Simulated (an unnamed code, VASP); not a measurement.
## Cross-check of EuS between VASP and the unnamed code

One calculation is typed for both programs; each brings its own data sets and cutoff. How far apart do they land? The cell comes out of the VASP series on this material, whose earlier steps may have relaxed, scaled or displaced it; both programs get it as it stands.

Method: plane waves, with VASP 6.6.1 beside it; relaxation of cell and atoms at LDA and band structure at HSE06, in the unnamed code.

## 1. Starting point

The structure is cubic, space group Fm-3m (No. 225). Conventional cell: a = 5.657 Å, b = 5.657 Å, c = 5.657 Å, α = 90.00°, β = 90.00°, γ = 90.00°. Nearest to Eu lie 6 S at 2.83 Å. Nearest to S lie 6 Eu at 2.83 Å. Farther neighbours and most contacts between anions are not listed.

Structure file:

```
Eu S
1.0
     0.00000    2.82829    2.82829
     2.82829    0.00000    2.82829
     2.82829    2.82829    0.00000
Eu S
1 1
Direct
  0.00000 0.00000 0.00000
  0.50000 0.50000 0.50000
```

## 2. VASP: relaxation of cell and atoms, LDA

The relaxed volume is the usual yardstick between codes: its relative difference is about their pressure difference at one cell divided by the bulk modulus.

Lines of VASP's logs that name or quote its potential files are left out.

File INCAR:

```
SYSTEM = EuS
PREC = Accurate
ENCUT = 450
EDIFF = 1E-06
NELM = 150
ISMEAR = 0
SIGMA = 0.03
LREAL = .FALSE.
ALGO = Normal
GGA = CA
NBANDS = 18
ISPIN = 2
MAGMOM = 7 0
LMAXMIX = 6
AMIX = 0.2
BMIX = 1E-04
AMIX_MAG = 0.8
BMIX_MAG = 1E-04
LORBIT = 11
LWAVE = .FALSE.
LCHARG = .FALSE.
KPAR = 4
IBRION = 2
NSW = 50
ISIF = 3
EDIFFG = -0.006
```

File POSCAR:

```
EuS
1.0
    0.0000000000      2.8282859347      2.8282859347
    2.8282859347      0.0000000000      2.8282859347
    2.8282859347      2.8282859347      0.0000000000
Eu S
1 1
Direct
    0.0000000000      0.0000000000      0.0000000000
    0.5000000000      0.5000000000      0.5000000000
```

File KPOINTS:

```
Automatic mesh
0
Gamma
6 6 6
0 0 0
```

Potentials, in the order of the species: Eu and S (PBE family, release 64).

The run is started by

```
$ mpirun -np 4 vasp_std
```

Numbers of over 12 decimals in the logs are rounded to 6 here.

The log of the run:

```text
[banner, memory and clock lines left out]
running    4 mpi-ranks, on    1 nodes
 distrk:  each k-point on    1 cores,    4 groups
 distr:  one band on    1 cores,    1 groups

 POSCAR found type information on POSCAR EuS
 POSCAR found :  2 types and       2 ions
|                                                                             |
|               ----> ADVICE to this user running VASP <----                  |
|                                                                             |
|     You enforced a specific xc type in the INCAR file but a different       |
|     [... a line on the potential file left out ...]
|     I HOPE YOU KNOW WHAT YOU ARE DOING!                                     |
|                                                                             |

 LDA part: xc-table for (Slater(with rela. corr.)+CA(PZ))
 , standard interpolation
 POSCAR, INCAR and KPOINTS ok, starting setup
 FFT: planning ... GRIDC
 FFT: planning ... GRID_SOFT
 FFT: planning ... GRID
 WAVECAR not read
 entering main loop
       N       E                     dE             d eps       ncg     rms          rms(c)
DAV:   1     0.133549835813E+03    0.13355E+03   -0.82981E+03  1408   0.484E+03
DAV:   2     0.421165722064E+01   -0.12934E+03   -0.11778E+03  1498   0.319E+02
DAV:   3    -0.165315054262E+02   -0.20743E+02   -0.20175E+02  1736   0.135E+02
DAV:   4    -0.186211305427E+02   -0.20896E+01   -0.20697E+01  2186   0.314E+01
DAV:   5    -0.187173239884E+02   -0.96193E-01   -0.95923E-01  2104   0.742E+00    0.336E+01
DAV:   6    -0.207641022164E+02   -0.20468E+01   -0.14054E+00  1732   0.225E+01    0.224E+01
DAV:   7    -0.207507436717E+02    0.13359E-01   -0.97011E-01  1870   0.185E+01    0.158E+01
DAV:   8    -0.207428548445E+02    0.78888E-02   -0.22663E-01  1950   0.853E+00    0.126E+01
DAV:   9    -0.207688226426E+02   -0.25968E-01   -0.34675E-01  1856   0.971E+00    0.306E+00
DAV:  10    -0.207403361864E+02    0.28486E-01   -0.24946E-01  1576   0.911E+00    0.104E+00
DAV:  11    -0.207348995426E+02    0.54366E-02   -0.19666E-02  2072   0.226E+00    0.524E-01
DAV:  12    -0.207343159050E+02    0.58364E-03   -0.35693E-03  2180   0.722E-01    0.343E-01
DAV:  13    -0.207342969655E+02    0.18940E-04   -0.22655E-03  2094   0.800E-01    0.204E-01
DAV:  14    -0.207342841682E+02    0.12797E-04   -0.32949E-04  2216   0.181E-01    0.129E-01
DAV:  15    -0.207342659527E+02    0.18216E-04   -0.13307E-04  1888   0.206E-01    0.887E-02
DAV:  16    -0.207342756480E+02   -0.96953E-05   -0.16277E-04  1992   0.225E-01    0.523E-02
DAV:  17    -0.207342710906E+02    0.45574E-05   -0.11130E-05  1920   0.451E-02    0.385E-02
DAV:  18    -0.207342665006E+02    0.45900E-05   -0.46060E-05  1784   0.115E-01    0.107E-02
DAV:  19    -0.207342665194E+02   -0.18849E-07   -0.15106E-06  1286   0.158E-02
   1 F= -.20734267E+02 E0= -.20733751E+02  d E =-.207343E+02  mag=     6.9169
[...]
2 F= -.20734320E+02 E0= -.20733803E+02  d E =-.533670E-04  mag=     6.9162
[...]
3 F= -.20734342E+02 E0= -.20733826E+02  d E =-.756836E-04  mag=     6.9167
 curvature:  -0.31 expect dE=-0.376E-04 dE for cont linesearch -0.376E-04
 ZBRENT: interpolating
 opt :   0.3694  next Energy=   -20.734364 (dE=-0.978E-04)
 bond charge predicted
       N       E                     dE             d eps       ncg     rms          rms(c)
DAV:   1    -0.207351856865E+02   -0.84287E-03   -0.81117E-03  1610   0.131E+00    0.388E-01
DAV:   2    -0.207343153168E+02    0.87037E-03   -0.70300E-03  1584   0.168E+00    0.209E-01
DAV:   3    -0.207343498664E+02   -0.34550E-04   -0.14619E-04  2074   0.138E-01    0.108E-01
DAV:   4    -0.207343359232E+02    0.13943E-04   -0.69885E-05  1892   0.135E-01    0.493E-02
DAV:   5    -0.207343288578E+02    0.70653E-05   -0.32379E-05  1982   0.370E-02    0.370E-02
DAV:   6    -0.207343279905E+02    0.86739E-06   -0.39901E-06  1394   0.213E-02
   4 F= -.20734328E+02 E0= -.20733812E+02  d E =-.614710E-04  mag=     6.9167
 curvature:  -0.18 expect dE=-0.455E-06 dE for cont linesearch -0.455E-06
 trial: gam= 0.00000 g(F)=  0.264E-60 g(S)=  0.246E-05 ort =-0.246E-04 (trialstep = 0.874E+00)
 search vector abs. value=  0.246E-05
 reached required accuracy - stopping structural energy minimisation
```

Parts of OUTCAR (step 2):

```text
ion  position               nearest neighbor table
   1  0.000  0.000  0.000-   2 2.83   2 2.83   2 2.83   2 2.83   2 2.83   2 2.83
   2  0.500  0.500  0.500-   1 2.83   1 2.83   1 2.83   1 2.83   1 2.83   1 2.83

  LATTYP: Found a face centered cubic cell.
 ALAT       =     5.6565718694

 Subroutine GETGRP returns: Found 48 space group operations
 (whereof 48 operations were pure point group operations)

The static configuration has the point symmetry O_h .

 Found     16 irreducible k-points:

   k-points           NKPTS =     16   k-points in BZ     NKDIM =     16   number of bands    NBANDS=     18

   dimension x,y,z NGX =    28 NGY =   28 NGZ =   28
   dimension x,y,z NGXF=    56 NGYF=   56 NGZF=   56

   ENCUT  =  450.0 eV  33.07 Ry    5.75 a.u.   6.92  6.92  6.92*2*pi/ulx,y,z

   NELECT =      23.0000    total number of electrons

 k-points in reciprocal lattice and weights: Automatic mesh
   0.00000000  0.00000000  0.00000000       0.005
   0.16666667  0.00000000  0.00000000       0.037
   0.33333333  0.00000000  0.00000000       0.037
   0.50000000  0.00000000  0.00000000       0.019
   0.16666667  0.16666667  0.00000000       0.028
   0.33333333  0.16666667  0.00000000       0.111
   0.50000000  0.16666667  0.00000000       0.111
  -0.33333333  0.16666667  0.00000000       0.111
  -0.16666667  0.16666667  0.00000000       0.056
[...]
-0.33333333  0.33333333  0.16666667       0.111
  -0.33333333  0.50000000  0.16666667       0.056

 average (electrostatic) potential at core
       1 -37.6659       2 -86.8467

 E-fermi :   4.9644

 spin component 1
 k-point     1 :       0.0000    0.0000    0.0000
  band No.  band energies     occupation
    ...
      8       2.1374      1.00000
      9       4.4869      1.00000
     10       4.7099      1.00000
     11       4.7099      1.00000
     12       4.7099      1.00000
     13       5.1876      0.00000
     14       5.1876      0.00000
     15       5.1876      0.00000
     16       5.8421      0.00000
     17       5.8421      0.00000
    ...

 k-point     2 :       0.1667    0.0000    0.0000
  band No.  band energies     occupation
    ...
     11       4.6332      1.00000
     12       4.7114      1.00000
     13       4.8093      1.00000
     14       4.8524      1.00000
     15       4.8524      1.00000
     16       6.2638      0.00000
     17       6.4624      0.00000
     18       6.4624      0.00000

 k-point     3 :       0.3333    0.0000    0.0000
  band No.  band energies     occupation
    ...
     11       4.5501      1.00000
     12       4.6747      1.00000
     13       4.6747      1.00000
     14       4.7013      1.00000
     15       4.7145      1.00000
     16       7.0577      0.00000
     17       7.8605      0.00000
     18       7.8605      0.00000

 k-point     4 :       0.5000    0.0000    0.0000
  band No.  band energies     occupation
    ...
     11       4.5234      1.00000
     12       4.6371      1.00000
     13       4.6371      1.00000
     14       4.6955      1.00000
     15       4.7160      1.00000
     16       8.4364      0.00000
     17       8.6816      0.00000
     18       9.0230      0.00000

 k-point     5 :       0.1667    0.1667    0.0000
  band No.  band energies     occupation
    ...
      9       4.4051      1.00000
     10       4.6331      1.00000
     11       4.6331      1.00000
     12       4.6662      1.00000
     13       4.7511      1.00000
     14       4.9766      0.28328
     15       4.9766      0.28328
     16       5.2590      0.00000
     17       7.1848      0.00000
     18       7.2487      0.00000

 k-point     6 :       0.3333    0.1667    0.0000
  band No.  band energies     occupation
    ...
     11       4.5836      1.00000
     12       4.6500      1.00000
     13       4.6589      1.00000
     14       4.7340      1.00000
     15       4.8143      1.00000
     16       5.6536      0.00000
     17       8.2151      0.00000
     18       8.2280      0.00000

  Total        0.0058347      0.0058347      0.0058347      0.0000000     -0.0000000      0.0000000
  in kB        0.2069214      0.2069214      0.2069214      0.0000000     -0.0000000      0.0000000
  external PRESSURE =       0.2069214 kB  Pullay stress =       0.0000000 kB

  energy-cutoff  :      450.00
  volume of cell :       45.18
      direct lattice vectors                 reciprocal lattice vectors
    -0.000000000  2.826818260  2.826818260    -0.176877307  0.176877307  0.176877307
     2.826818260 -0.000000000  2.826818260     0.176877307 -0.176877307  0.176877307
     2.826818260  2.826818260  0.000000000     0.176877307  0.176877307 -0.176877307

 POSITION                                       TOTAL-FORCE (eV/Angst)
 -----------------------------------------------------------------------------------
      0.00000      0.00000      0.00000         0.000000      0.000000     -0.000000
      2.82682      2.82682      2.82682        -0.000000     -0.000000      0.000000
 -----------------------------------------------------------------------------------
    total drift:                               -0.000000      0.000000      0.000000

  FREE ENERGIE OF THE ION-ELECTRON SYSTEM (eV)
  ---------------------------------------------------
  free  energy   TOTEN  =       -20.7343279905 eV

  energy  without entropy=      -20.7332961007  energy(sigma->0) =      -20.73381205

 reached required accuracy - stopping structural energy minimisation

 total charge
# of ion       s       p       d       f       tot
--------------------------------------------------
    1        2.028   5.707   0.439   6.574  14.748
    2        1.311   2.437   0.000   0.000   3.747
--------------------------------------------------
tot          3.339   8.144   0.439   6.574  18.496

 magnetization (x)
# of ion       s       p       d       f       tot
--------------------------------------------------
    1       -0.009  -0.084   0.111   6.523   6.541
    2       -0.007  -0.055   0.000   0.000  -0.062
--------------------------------------------------
tot         -0.016  -0.139   0.111   6.523   6.479

[... 6 further parts left out ...]
```

CONTCAR:

```
EuS
   1.00000000000000
    -0.0000000000000000    2.8268182603992700    2.8268182603992700
     2.8268182603992700   -0.0000000000000000    2.8268182603992700
     2.8268182603992700    2.8268182603992700    0.0000000000000000
  Eu              S
     1     1
Direct
     0.0000000000000000    0.0000000000000000    0.0000000000000000
     0.5000000000000000    0.5000000000000000    0.5000000000000000
```

Without U or exact exchange the f electrons of Eu come out too delocalised, which can shrink the cell and pin f bands at the Fermi level. The PAW data sets were made with PBE, a small mismatch for LDA.

(Part 1 of 2 ends here.)

[Lines on the potential files, build, host, timing and source positions are cut from VASP's logs without a mark.]

[Logs are printed without paths, hosts, clocks, repeated set-up lines and the standing remarks that a program may print on its own settings, such as how far it seeks lower states.]

[Hosts, paths, dates, database ids (printed as entryN), source tags and the programs' standing remarks are cut or masked in the printed files.]
